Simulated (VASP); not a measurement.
# La3Ag (Pm-3m) in VASP: a series of runs, part 2 of 2

VASP 6.6.1. Earlier steps stand in the parts before.

### Step 3. Single point, PBEsol+D3(BJ)

This run uses another cell than the first one, of 33.30 Å³/atom.

INCAR

```
  ALGO = Normal
  EDIFF = 1E-7
  ENCUT = 520
  GGA = PS
  ISIF = 2
  ISMEAR = 0
  IVDW = 12
  LASPH = T
  LCHARG = F
  LREAL = F
  LWAVE = F
  NBANDS = 30
  NELM = 80
  PREC = Accurate
  SIGMA = 0.05
```

KPOINTS

```
k-points
0
Gamma
  5 5 5
```

POSCAR

```
La3Ag
1.0
    5.1071965768      0.0000000000      0.0000000000
    0.0000000000      5.1071965768      0.0000000000
    0.0000000000      0.0000000000      5.1071965768
La Ag
3 1
Direct
    0.0000000000      0.5000000000      0.5000000000
    0.5000000000      0.0000000000      0.5000000000
    0.5000000000      0.5000000000      0.0000000000
    0.0000000000      0.0000000000      0.0000000000
```

Potentials or basis: VASP PAW PBE potentials, release 64 (La, Ag).

Launch:

```bash
> cat potpaw_PBE.64/La/POTCAR potpaw_PBE.64/Ag/POTCAR > POTCAR
> mpirun -np 1 vasp_std > vasp.out
```

OUTCAR:

```text
EDIFF = 1E-7
   ENCUT = 520
   GGA = PS
   ISIF = 2
   ISMEAR = 0
   IVDW = 12
   LASPH = T
   LREAL = F
   NELM = 80
   PREC = Accurate
 IVDW          = 12

 ion  position               nearest neighbor table
   1  0.000  0.500  0.500-   2 3.61   3 3.61   4 3.61   3 3.61   4 3.61   2 3.61   4 3.61   4 3.61
                             2 3.61   3 3.61   3 3.61   2 3.61
   2  0.500  0.000  0.500-   1 3.61   3 3.61   4 3.61   3 3.61   4 3.61   1 3.61   3 3.61   3 3.61
                             1 3.61   4 3.61   4 3.61   1 3.61
   3  0.500  0.500  0.000-   1 3.61   2 3.61   4 3.61   1 3.61   2 3.61   2 3.61   4 3.61   2 3.61
                             1 3.61   4 3.61   1 3.61   4 3.61
   4  0.000  0.000  0.000-   1 3.61   2 3.61   3 3.61   1 3.61   2 3.61   1 3.61   3 3.61   1 3.61
                             2 3.61   3 3.61   2 3.61   3 3.61

  LATTYP: Found a simple cubic cell.
 ALAT       =     5.1071965768

  Lattice vectors:

 A1 = (   5.1071965768,   0.0000000000,   0.0000000000)
 A2 = (   0.0000000000,   5.1071965768,   0.0000000000)
 A3 = (   0.0000000000,   0.0000000000,   5.1071965768)

Analysis of symmetry for initial positions (statically):
=====================================================================
 Subroutine PRICEL returns:
 Original cell was already a primitive cell.

 Routine SETGRP: Setting up the symmetry group for a
 simple cubic supercell.

 Subroutine GETGRP returns: Found 48 space group operations
 (whereof 48 operations were pure point group operations)
 out of a pool of 48 trial point group operations.

The static configuration has the point symmetry O_h .

Analysis of symmetry for dynamics (positions and initial velocities):
=====================================================================
 Subroutine PRICEL returns:
 Original cell was already a primitive cell.

 Routine SETGRP: Setting up the symmetry group for a
 simple cubic supercell.
[... 111 lines left out ...]
   IALGO  =     38    algorithm
   IMIX   =      4    mixing-type and parameters
     AMIX     =   0.40;   BMIX     =  1.00
     AMIX_MAG =   1.60;   BMIX_MAG =  1.00
  volume/ion in A,a.u.               =      33.30       224.74
  Fermi-wavevector in a.u.,A,eV,Ry     =   1.131644  2.138497 17.423867  1.280618
  Thomas-Fermi vector in A             =   2.268343
   LORBIT       =      0    0 simple, 1 ext, 2 COOP (PROOUT), +10 PAW based schemes
   GGA     = PS    functional components
   LHFCALC =     F    Hartree Fock is set to
   AEXX    =    0.0000 exact exchange contribution
   IVDW    =    12    specifies the selected vdW correction
   LEPSILON=     F    determine dielectric tensor
   LRPA    =     F    only Hartree local field effects (RPA)
 non-spin polarized calculation
 Gauss-broadening in eV      SIGMA  =   0.05
  energy-cutoff  :      520.00
  volume of cell :      133.21
 maximum number of plane-waves:      3695
 NGX is ok and might be reduce to    40
   NGX = 19   NGY = 19   NGZ = 19

 number of electron      43.9999993 magnetization

 Free energy of the ion-electron system (eV)
  ---------------------------------------------------
  ext. energy  EPLUGINS =         0.00000000
  ---------------------------------------------------
  free energy    TOTEN  =       -19.11965183 eV

  energy without entropy =      -19.11200372  energy(sigma->0) =      -19.11582778

 E-fermi :   7.3069     XC(G=0):  -9.8873

 val. band max:        7.2836536427   @ k =   0.4000   0.2000   0.0000
 cond. band min:       7.3597153370   @ k =   0.2000   0.0000   0.0000
 fundamental gap:      0.0760616943
 Fermi energy:         7.3069194238

 k-point     1 :       0.0000    0.0000    0.0000
  band No.  band energies     occupation
      1     -25.6107      2.00000
      2     -25.3187      2.00000
      3     -25.3187      2.00000
      4      -9.7764      2.00000
      5      -9.7764      2.00000
      6      -9.7764      2.00000
[... 319 lines left out ...]
     29       8.8289      0.00000
     30       9.0368      0.00000

------------------------ aborting loop because EDIFF is reached ----------------------------------------

 Edisp (eV)   -1.93058

 E8    (eV) :    -1.4627

  FORCE on cell =-STRESS in cart. coord.  units (eV):
  Direction    XX          YY          ZZ          XY          YZ          ZX
  --------------------------------------------------------------------------------------
  -------------------------------------------------------------------------------------
  Total      -5.53034    -5.53034    -5.53034    -0.00000    -0.00000     0.00000
  in kB     -66.51425   -66.51425   -66.51425    -0.00000    -0.00000     0.00000
  external pressure =      -66.51 kB  Pullay stress =        0.00 kB

 VOLUME and BASIS-vectors are now :
 -----------------------------------------------------------------------------
  energy-cutoff  :      520.00
  volume of cell :      133.21
      direct lattice vectors                 reciprocal lattice vectors
     5.107196577  0.000000000  0.000000000     0.195802136  0.000000000  0.000000000
     0.000000000  5.107196577  0.000000000     0.000000000  0.195802136  0.000000000
     0.000000000  0.000000000  5.107196577     0.000000000  0.000000000  0.195802136

 POSITION                                       TOTAL-FORCE (eV/Angst)
 -----------------------------------------------------------------------------------
      0.00000      2.55360      2.55360         0.000000      0.000000      0.000000
      2.55360      0.00000      2.55360         0.000000      0.000000      0.000000
      2.55360      2.55360      0.00000         0.000000      0.000000      0.000000
      0.00000      0.00000      0.00000         0.000000      0.000000      0.000000
 -----------------------------------------------------------------------------------
    total drift:                                0.000000     -0.000000     -0.000000

  FREE ENERGIE OF THE ION-ELECTRON SYSTEM (eV)
  ---------------------------------------------------
  free  energy   TOTEN  =       -21.0502325140 eV

  energy  without entropy=      -21.0425844068  energy(sigma->0) =      -21.04640846
```

It took 2.4 min on 1 thread of Intel Xeon 8259CL, shared host; peak memory 0.27 GiB.

What came out:

* Free energy: -21.0502 eV
* Pressure: -6.7 GPa
* Band gap on the k mesh: zero (bands 22 and 23 overlap by 0.87 eV)
* Dispersion energy per atom: -0.483 eV

Caveat: three body term missing; the cell stands under tension; the PAW data sets were made with another functional, which shifts forces and pressure a little; spin-orbit coupling is left out, which moves the levels of the heavy elements.

### Step 4. Single point, PBEsol+D3(BJ)

This run uses another cell than the first one, of 34.15 Å³/atom.

INCAR

```
SYSTEM = La3Ag
ALGO     = Normal         ! electronic algorithm
EDIFF    = 1E-7           ! SCF threshold, eV
ENCUT    = 520            ! plane-wave cutoff, eV
GGA      = PS             ! functional
ISIF     = 2              ! what is computed and relaxed
ISMEAR   = 0              ! smearing method
IVDW     = 12             ! dispersion correction
LASPH    = .True.         ! aspherical terms in the spheres
LCHARG   = .False.        ! write CHGCAR
LREAL    = .False.        ! projectors in reciprocal space
LWAVE    = .False.        ! write WAVECAR
NBANDS   = 30             ! bands
NELM     = 60             ! most SCF steps
PREC     = Accurate       ! precision mode
SIGMA    = 0.05           ! smearing width, eV
```

KPOINTS

```
k-points
0
Gamma
  5 5 5
  0 0 0
```

POSCAR

```
La3Ag
1.0
    5.1499366106      0.0000000000      0.0000000000
    0.0000000000      5.1499366106      0.0000000000
    0.0000000000      0.0000000000      5.1499366106
La Ag
3 1
Direct
    0.0000000000      0.5000000000      0.5000000000
    0.5000000000      0.0000000000      0.5000000000
    0.5000000000      0.5000000000      0.0000000000
    0.0000000000      0.0000000000      0.0000000000
```

Potentials or basis: VASP PAW PBE potentials, release 64 (La, Ag).

Launch:

```bash
> cat potpaw_PBE.64/La/POTCAR potpaw_PBE.64/Ag/POTCAR > POTCAR
> mpirun -np 1 vasp_std > vasp.out
```

OUTCAR:

```text
SYSTEM = La3Ag
   EDIFF = 1E-7
   ENCUT = 520
   GGA = PS
   ISIF = 2
   ISMEAR = 0
   IVDW = 12
   LASPH = .True.
   LREAL = .False.
   NELM = 60
   PREC = Accurate
 IVDW          = 12

 ion  position               nearest neighbor table
   1  0.000  0.500  0.500-   2 3.64   3 3.64   4 3.64   3 3.64   4 3.64   2 3.64   4 3.64   4 3.64
                             2 3.64   3 3.64   3 3.64   2 3.64
   2  0.500  0.000  0.500-   1 3.64   3 3.64   4 3.64   3 3.64   4 3.64   1 3.64   3 3.64   3 3.64
                             1 3.64   4 3.64   4 3.64   1 3.64
[... 522 lines left out ...]
  Direction    XX          YY          ZZ          XY          YZ          ZX
  --------------------------------------------------------------------------------------
  -------------------------------------------------------------------------------------
  Total      -6.02940    -6.02940    -6.02940     0.00000     0.00000    -0.00000
  in kB     -70.72595   -70.72595   -70.72595     0.00000     0.00000    -0.00000
  external pressure =      -70.73 kB  Pullay stress =        0.00 kB

 VOLUME and BASIS-vectors are now :
 -----------------------------------------------------------------------------
  energy-cutoff  :      520.00
  volume of cell :      136.59
      direct lattice vectors                 reciprocal lattice vectors
     5.149936611  0.000000000  0.000000000     0.194177147  0.000000000  0.000000000
     0.000000000  5.149936611  0.000000000     0.000000000  0.194177147  0.000000000
     0.000000000  0.000000000  5.149936611     0.000000000  0.000000000  0.194177147

 POSITION                                       TOTAL-FORCE (eV/Angst)
 -----------------------------------------------------------------------------------
      0.00000      2.57497      2.57497         0.000000      0.000000      0.000000
      2.57497      0.00000      2.57497         0.000000      0.000000      0.000000
      2.57497      2.57497      0.00000         0.000000      0.000000      0.000000
      0.00000      0.00000      0.00000         0.000000      0.000000      0.000000
 -----------------------------------------------------------------------------------
    total drift:                                0.000000     -0.000000     -0.000000

  FREE ENERGIE OF THE ION-ELECTRON SYSTEM (eV)
  ---------------------------------------------------
  free  energy   TOTEN  =       -20.9060594313 eV

  energy  without entropy=      -20.8969420784  energy(sigma->0) =      -20.90150075
```

stdout:

```text
POSCAR found type information on POSCAR LaAg
 POSCAR found :  2 types and       4 ions
 scaLAPACK will be used
 -----------------------------------------------------------------------------
|                                                                             |
|                                                                             |
|     You enforced a specific xc type in the INCAR file but a different       |
|     I HOPE YOU KNOW WHAT YOU ARE DOING!                                     |
|                                                                             |
 -----------------------------------------------------------------------------

 LDA part: xc-table for (Slater+PW92), standard interpolation
 POSCAR, INCAR and KPOINTS ok, starting setup
 FFT: planning ... GRIDC
 FFT: planning ... GRID_SOFT
 FFT: planning ... GRID
 WAVECAR not read
 entering main loop
```

Run time: 2.2 min. Hardware: 1 thread of Intel Xeon 8259CL, shared host; peak memory 0.27 GiB.

What came out:

```
Free energy                : -20.9061 eV
Pressure                   : -7.1 GPa
Band gap on the k mesh     : zero (bands 22 and 23 overlap by 0.84 eV)
Dispersion energy per atom : -0.470 eV
```

Levels at points of the mesh, in eV from the Fermi level:
```csv
k point,band 20,band 21,band 22,band 23,band 24,band 25
"(0.00, 0.00, 0.00)",-0.52,-0.52,-0.52,-0.25,-0.25,1.40
```

Caveat: three body term missing; the cell stands under tension; the PAW data sets were made with another functional, which shifts forces and pressure a little; spin-orbit coupling is left out, which moves the levels of the heavy elements.

### Step 5. Summary

| cell | gap on the mesh (eV) | pressure (GPa) |
| --- | --- | --- |
| a = 5.064 Å, 4 atoms | none | -6.2 |
| a = 5.107 Å, 4 atoms | none | -6.7 |
| a = 5.150 Å, 4 atoms | none | -7.1 |

Alike in all rows: task single point; level PBEsol+D3(BJ); potentials or basis VASP PAW PBE potentials, release 64 (La, Ag); no spin polarisation; k mesh 5 × 5 × 5; cutoff (eV) 520; smearing gaussian 0.05 eV.

Caveats: three body term missing; the cell stands under tension; the PAW data sets were made with another functional, which shifts forces and pressure a little; spin-orbit coupling is left out, which moves the levels of the heavy elements.

Absolute energies hang on the potentials; compare differences alone.

The gap in the log of VASP goes by the Fermi energy; the results here count the filled bands.